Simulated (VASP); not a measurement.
# Y2H2C (P-3m1) in VASP: a series of runs, part 3 of 3

VASP 6.6.1.

## 5. Single point, PBEsol (strain +0.040 along x and y, -0.080 along z)

INCAR reads:

```
SYSTEM = Y2H2C
ALGO = Normal
EDIFF = 1E-6
ENCUT = 520
GGA = PS
ISIF = 2
ISMEAR = 0
LASPH = .True.
LCHARG = .False.
LREAL = .False.
LWAVE = .False.
NBANDS = 22
NELM = 100
PREC = Accurate
SIGMA = 0.15
```

KPOINTS reads:

```
k-points
0
Gamma
  18 18 8
  0 0 0
```

POSCAR reads:

```
Y2H2C
1.0
    3.8018228895      0.0000000000      0.0000000000
   -1.9009114447      3.2924752030      0.0000000000
    0.0000000000      0.0000000000      5.5175160000
Y H C
2 2 1
Direct
    0.3333333333      0.6666666667      0.2265000000
    0.6666666667      0.3333333333      0.7735000000
    0.3333333333      0.6666666667      0.6070000000
    0.6666666667      0.3333333333      0.3930000000
    0.0000000000      0.0000000000      0.0000000000
```

Potentials or basis: VASP PAW PBE potentials, release 64 (Y_sv, H, C).

The run is started by

```sh
> cat potpaw_PBE.64/Y_sv/POTCAR potpaw_PBE.64/H/POTCAR potpaw_PBE.64/C/POTCAR > POTCAR
> mpirun -np 1 vasp_std > vasp.out
```

OUTCAR:

```text
SYSTEM = Y2H2C
   EDIFF = 1E-6
   ENCUT = 520
   GGA = PS
   ISIF = 2
   ISMEAR = 0
   LASPH = .True.
   LREAL = .False.
   NELM = 100
   PREC = Accurate

 ion  position               nearest neighbor table
   1  0.333  0.667  0.227-   3 2.10   4 2.38   4 2.38   4 2.38   5 2.53   5 2.53   5 2.53   2 3.33
                             2 3.33   2 3.33   2 3.73   2 3.73   2 3.73
   2  0.667  0.333  0.773-   4 2.10   3 2.38   3 2.38   3 2.38   5 2.53   5 2.53   5 2.53   1 3.33
                             1 3.33   1 3.33   1 3.73   1 3.73   1 3.73
   3  0.333  0.667  0.607-   1 2.10   2 2.38   2 2.38   2 2.38
   4  0.667  0.333  0.393-   2 2.10   1 2.38   1 2.38   1 2.38
   5  0.000  0.000  0.000-   1 2.53   2 2.53   1 2.53   2 2.53   2 2.53   1 2.53

  LATTYP: Found a hexagonal cell.
 ALAT       =     3.8018228895
 C/A-ratio  =     1.4512817036

  Lattice vectors:

 A1 = (   3.8018228895,   0.0000000000,   0.0000000000)
 A2 = (  -1.9009114447,   3.2924752030,   0.0000000000)
 A3 = (   0.0000000000,   0.0000000000,   5.5175160000)

Analysis of symmetry for initial positions (statically):
=====================================================================
 Subroutine PRICEL returns:
 Original cell was already a primitive cell.

 Routine SETGRP: Setting up the symmetry group for a
 hexagonal supercell.

 Subroutine GETGRP returns: Found 12 space group operations
 (whereof 12 operations were pure point group operations)
 out of a pool of 24 trial point group operations.

The static configuration has the point symmetry D_3d.

Analysis of symmetry for dynamics (positions and initial velocities):
=====================================================================
 Subroutine PRICEL returns:
 Original cell was already a primitive cell.

 Routine SETGRP: Setting up the symmetry group for a
 hexagonal supercell.

 Subroutine GETGRP returns: Found 12 space group operations
 (whereof 12 operations were pure point group operations)
 out of a pool of 24 trial point group operations.

The dynamic configuration has the point symmetry D_3d.

 Subroutine INISYM returns: Found 12 space group operations
 (whereof 12 operations are pure point group operations),
 and found     1 'primitive' translations

----------------------------------------------------------------------------------------

                                     Primitive cell

  volume of cell :      69.0650

  direct lattice vectors                    reciprocal lattice vectors
     3.801822889  0.000000000  0.000000000     0.263031716  0.151861432  0.000000000
    -1.900911445  3.292475203  0.000000000     0.000000000  0.303722865  0.000000000
     0.000000000  0.000000000  5.517516000     0.000000000  0.000000000  0.181240979

  length of vectors
     3.801822889  3.801822889  5.517516000     0.303722865  0.303722865  0.181240979

  position of ions in fractional coordinates (direct lattice)
     0.333333333  0.666666667  0.226500000
     0.666666667  0.333333333  0.773500000
     0.333333333  0.666666667  0.607000000
     0.666666667  0.333333333  0.393000000
     0.000000000  0.000000000  0.000000000

  ion indices of the primitive-cell ions
   primitive index   ion index
                 1           1
                 2           2
                 3           3
[... 22 lines left out ...]
     0.000000000  0.000000000  0.000000000

 Subroutine IBZKPT returns following result:
 ===========================================

 Found    266 irreducible k-points:

 Following reciprocal coordinates:
            Coordinates               Weight
  0.000000  0.000000  0.000000      1.000000
  0.055556  0.000000  0.000000      6.000000
  0.111111  0.000000  0.000000      6.000000
  0.166667 -0.000000  0.000000      6.000000
  0.222222  0.000000  0.000000      6.000000
  0.277778  0.000000  0.000000      6.000000
[... 16 lines left out ...]
  0.333333  0.111111  0.000000     12.000000
  0.388889  0.111111  0.000000     12.000000
 [... further k-points ...]
   k-points           NKPTS =    266   k-points in BZ     NKDIM =    266   number of bands    NBANDS=     22
   number of dos      NEDOS =    301   number of ions     NIONS =      5
   total plane-waves  NPLWV =  32928
   dimension x,y,z NGX =    28 NGY =   28 NGZ =   42
   dimension x,y,z NGXF=    56 NGYF=   56 NGZF=   84
   ions per type =               2   2   1
   NGX,Y,Z   is equivalent  to a cutoff of  12.24, 12.24, 12.65 a.u.
   NGXF,Y,Z  is equivalent  to a cutoff of  24.49, 24.49, 25.31 a.u.
 SYSTEM =  Y2H2C
   PREC   = accura    normal or accurate (medium, high low for compatibility)
   ISTART =      0    job   : 0-new  1-cont  2-samecut
   ICHARG =      2    charge: 1-file 2-atom 10-const
   ISPIN  =      1    spin polarized calculation?
   LNONCOLLINEAR =      F non collinear calculations
   LSORBIT =      F    spin-orbit coupling
   LASPH  =      T    aspherical Exc in radial PAW
   ENCUT  =  520.0 eV  38.22 Ry    6.18 a.u.   7.07  7.07 10.26*2*pi/ulx,y,z
   NELM   =    100;   NELMIN=  2; NELMDL= -5     # of ELM steps
   EDIFF  = 0.1E-05   stopping-criterion for ELM
   LREAL  =      F    real-space projection
   EDIFFG = 0.1E-04   stopping-criterion for IOM
   NSW    =      0    number of steps for IOM
   IBRION =     -1    ionic relax: 0-MD 1-quasi-New 2-CG
   NFREE  =      0    steps in history (QN), initial steepest desc. (CG)
   ISIF   =      2    stress and relaxation
   ISYM   =      2    0-nonsym 1-usesym 2-fastsym
   POTIM  = 0.5000    time-step for ionic-motion
   TEBEG  =    0.0;   TEEND  =   0.0 temperature during run
   PSTRESS=    0.0 pullay stress
   NELECT =      28.0000    total number of electrons
   NUPDOWN=      -1.0000    fix difference up-down
   EMIN   =  10.00;   EMAX   =-10.00  energy-range for DOS
   EFERMI =   0.00;   METHOD = LEGACY
   ISMEAR =     0;   SIGMA  =   0.15  broadening in eV -4-tet -1-fermi 0-gaus
   EFERMI_NEDOS =   21; number of points for ismear=-14 and -15
   IALGO  =     38    algorithm
   IMIX   =      4    mixing-type and parameters
     AMIX     =   0.40;   BMIX     =  1.00
     AMIX_MAG =   1.60;   BMIX_MAG =  1.00
  volume/ion in A,a.u.               =      13.81        93.21
  Fermi-wavevector in a.u.,A,eV,Ry     =   1.211643  2.289674 19.974439  1.468080
  Thomas-Fermi vector in A             =   2.347153
   LORBIT       =      0    0 simple, 1 ext, 2 COOP (PROOUT), +10 PAW based schemes
   GGA     = PS    functional components
   LHFCALC =     F    Hartree Fock is set to
   AEXX    =    0.0000 exact exchange contribution
   IVDW    =     0    specifies the selected vdW correction
   LEPSILON=     F    determine dielectric tensor
   LRPA    =     F    only Hartree local field effects (RPA)
 non-spin polarized calculation
 Gauss-broadening in eV      SIGMA  =   0.15
  energy-cutoff  :      520.00
  volume of cell :       69.06
 maximum number of plane-waves:      1890
   NGX = 15   NGY = 15   NGZ = 21

 number of electron      28.0000001 magnetization

 Free energy of the ion-electron system (eV)
  ---------------------------------------------------
  ext. energy  EPLUGINS =         0.00000000
  ---------------------------------------------------
  free energy    TOTEN  =       -32.46575326 eV

  energy without entropy =      -32.45887705  energy(sigma->0) =      -32.46231516

 E-fermi :   2.9656     XC(G=0): -10.3552

 val. band max:        2.9610620778   @ k =   0.4444   0.0000   0.0000
 cond. band min:       2.9820321536   @ k =   0.3889   0.1111   0.0000
 fundamental gap:      0.0209700758
 Fermi energy:         2.9656484620

 k-point     1 :       0.0000    0.0000    0.0000
  band No.  band energies     occupation
      1     -38.4277      2.00000
      2     -38.3180      2.00000
      3     -18.9367      2.00000
      4     -18.3676      2.00000
      5     -18.3676      2.00000
      6     -18.2290      2.00000
[... 589 lines left out ...]
     21       9.0777      0.00000
     22       9.3079      0.00000

 [... further k-points ...]
[... 5 lines left out ...]
  --------------------------------------------------------------------------------------
  -------------------------------------------------------------------------------------
  Total       -3.2621543     -3.2621543      4.3433757     -0.0000000      0.0000000      0.0000000
  in kB      -75.6758109    -75.6758109    100.7581033     -0.0000000      0.0000000      0.0000000
  external PRESSURE =     -16.8645062 kB  Pullay stress =       0.0000000 kB

 VOLUME and BASIS-vectors are now :
 -----------------------------------------------------------------------------
  energy-cutoff  :      520.00
  volume of cell :       69.06
      direct lattice vectors                 reciprocal lattice vectors
     3.801822889  0.000000000  0.000000000     0.263031716  0.151861432  0.000000000
    -1.900911445  3.292475203  0.000000000     0.000000000  0.303722865  0.000000000
     0.000000000  0.000000000  5.517516000     0.000000000  0.000000000  0.181240979

 POSITION                                       TOTAL-FORCE (eV/Angst)
 -----------------------------------------------------------------------------------
     -0.00000      2.19498      1.24972         0.000000      0.000000      0.093299
      1.90091      1.09749      4.26780        -0.000000     -0.000000     -0.093299
     -0.00000      2.19498      3.34913        -0.000000      0.000000      0.530583
      1.90091      1.09749      2.16838         0.000000     -0.000000     -0.530583
      0.00000      0.00000      0.00000        -0.000000      0.000000      0.000000
 -----------------------------------------------------------------------------------
    total drift:                                0.000000     -0.000000      0.000000

  FREE ENERGIE OF THE ION-ELECTRON SYSTEM (eV)
  ---------------------------------------------------
  free  energy   TOTEN  =       -32.4657532611 eV

  energy  without entropy=      -32.4588770496  energy(sigma->0) =      -32.46231516
```

OSZICAR:

```text
N       E                     dE             d eps       ncg     rms          rms(c)
DAV:   1     0.108597898201E+03    0.10860E+03   -0.14015E+04 11712   0.123E+03
DAV:   2    -0.273582060776E+02   -0.13596E+03   -0.13032E+03 14612   0.275E+02
DAV:   3    -0.373115563673E+02   -0.99534E+01   -0.98913E+01 19420   0.519E+01
DAV:   4    -0.377665100175E+02   -0.45495E+00   -0.45445E+00 16202   0.995E+00
DAV:   5    -0.377736418832E+02   -0.71319E-02   -0.71315E-02 17018   0.123E+00    0.439E+01
DAV:   6    -0.328736237382E+02    0.49000E+01   -0.29582E+01 13848   0.201E+01    0.361E+01
DAV:   7    -0.325264826821E+02    0.34714E+00   -0.37458E+00 13872   0.758E+00    0.238E+01
DAV:   8    -0.325099702416E+02    0.16512E-01   -0.97739E-01 17364   0.477E+00    0.549E+00
DAV:   9    -0.324670137919E+02    0.42956E-01   -0.19697E-01 14342   0.206E+00    0.198E+00
DAV:  10    -0.324659327512E+02    0.10810E-02   -0.22133E-02 16952   0.839E-01    0.242E-01
DAV:  11    -0.324658292348E+02    0.10352E-03   -0.21258E-03 14376   0.243E-01    0.245E-01
DAV:  12    -0.324657489787E+02    0.80256E-04   -0.46789E-04 17240   0.133E-01    0.709E-02
DAV:  13    -0.324657531497E+02   -0.41710E-05   -0.53464E-05 17850   0.399E-02    0.391E-02
DAV:  14    -0.324657532611E+02   -0.11140E-06   -0.25158E-06 12722   0.110E-02
   1 F= -.32465753E+02 E0= -.32462315E+02  d E =-.687621E-02
```

stdout:

```text
POSCAR found type information on POSCAR Y H C
 POSCAR found :  3 types and       5 ions
 scaLAPACK will be used
 -----------------------------------------------------------------------------
|                                                                             |
|                                                                             |
|     You enforced a specific xc type in the INCAR file but a different       |
|     I HOPE YOU KNOW WHAT YOU ARE DOING!                                     |
|                                                                             |
 -----------------------------------------------------------------------------

 LDA part: xc-table for (Slater+PW92), standard interpolation
 POSCAR, INCAR and KPOINTS ok, starting setup
 FFT: planning ... GRIDC
 FFT: planning ... GRID_SOFT
 FFT: planning ... GRID
 WAVECAR not read
 entering main loop
```

It took 6.9 min on 1 thread of Intel Xeon 6975P-C (Granite Rapids), shared host; peak memory 0.51 GiB.

What came out:

```
Free energy            : -32.4658 eV
Pressure               : -1.7 GPa
Largest force          : 0.531 eV/Å
Band gap on the k mesh : zero (bands 14 and 15 overlap by 1.03 eV)
```

Forces on the atoms (eV/Å):
```
Y    0.000  0.000  0.093
Y    0.000  0.000 -0.093
H    0.000  0.000  0.531
H    0.000  0.000 -0.531
C    0.000  0.000  0.000
```

Stress tensor (GPa, compression positive):
```
-7.57  0.00  0.00
 0.00 -7.57  0.00
 0.00  0.00 10.08
```

Levels at points of the mesh, in eV from the Fermi level:
| k point | band 12 | band 13 | band 14 | band 15 | band 16 | band 17 |
| --- | --- | --- | --- | --- | --- | --- |
| (0.00, 0.00, 0.00) | -1.03 | -1.03 | 0.92 | 2.69 | 2.69 | 3.07 |
| (0.50, 0.00, 0.00) | -1.15 | -0.87 | -0.49 | -0.11 | 3.64 | 5.18 |
| (0.00, 0.00, 0.50) | -1.17 | -1.17 | -1.16 | 2.04 | 2.04 | 4.06 |
| (0.50, 0.00, 0.50) | -2.50 | -0.71 | -0.67 | 0.80 | 3.14 | 3.17 |

Caveat: the cell differs from its parent crystal (strain +0.040 along x and y, -0.080 along z); the stress differs along the axes, from -8 to 10 GPa; the PAW data sets were made with another functional, which shifts forces and pressure a little.

## 6. Overview

```csv
cell,gap on the mesh (eV),pressure (GPa),largest force (eV/Å)
"a = 3.509, b = 3.509, c = 6.237 Å, angles 90.0, 90.0, 120.0°, 5 atoms",none,1.9,0.47
"a = 3.656, b = 3.656, c = 5.757 Å, angles 90.0, 90.0, 120.0°, 5 atoms",none,1.7,0.22
"a = 3.509, b = 3.509, c = 6.477 Å, angles 90.0, 90.0, 120.0°, 5 atoms",none,-2.0,0.92
"a = 3.802, b = 3.802, c = 5.518 Å, angles 90.0, 90.0, 120.0°, 5 atoms",none,-1.7,0.53
```

Alike in all rows: task single point; level PBEsol; potentials or basis VASP PAW PBE potentials, release 64 (Y_sv, H, C); no spin polarisation; k mesh 18 × 18 × 8; cutoff (eV) 520; smearing gaussian 0.15 eV.

Caveats: the PAW data sets were made with another functional, which shifts forces and pressure a little; the stress differs along the axes, from -7 to 6 GPa (at least some runs); the stress differs along the axes, from -0 to 6 GPa (at least some runs); the stress differs along the axes, from -14 to 4 GPa (at least some runs); the stress differs along the axes, from -8 to 10 GPa (at least some runs).

Absolute energies hang on the potentials; compare differences alone.

The gap in the log of VASP goes by the Fermi energy; the results here count the filled bands.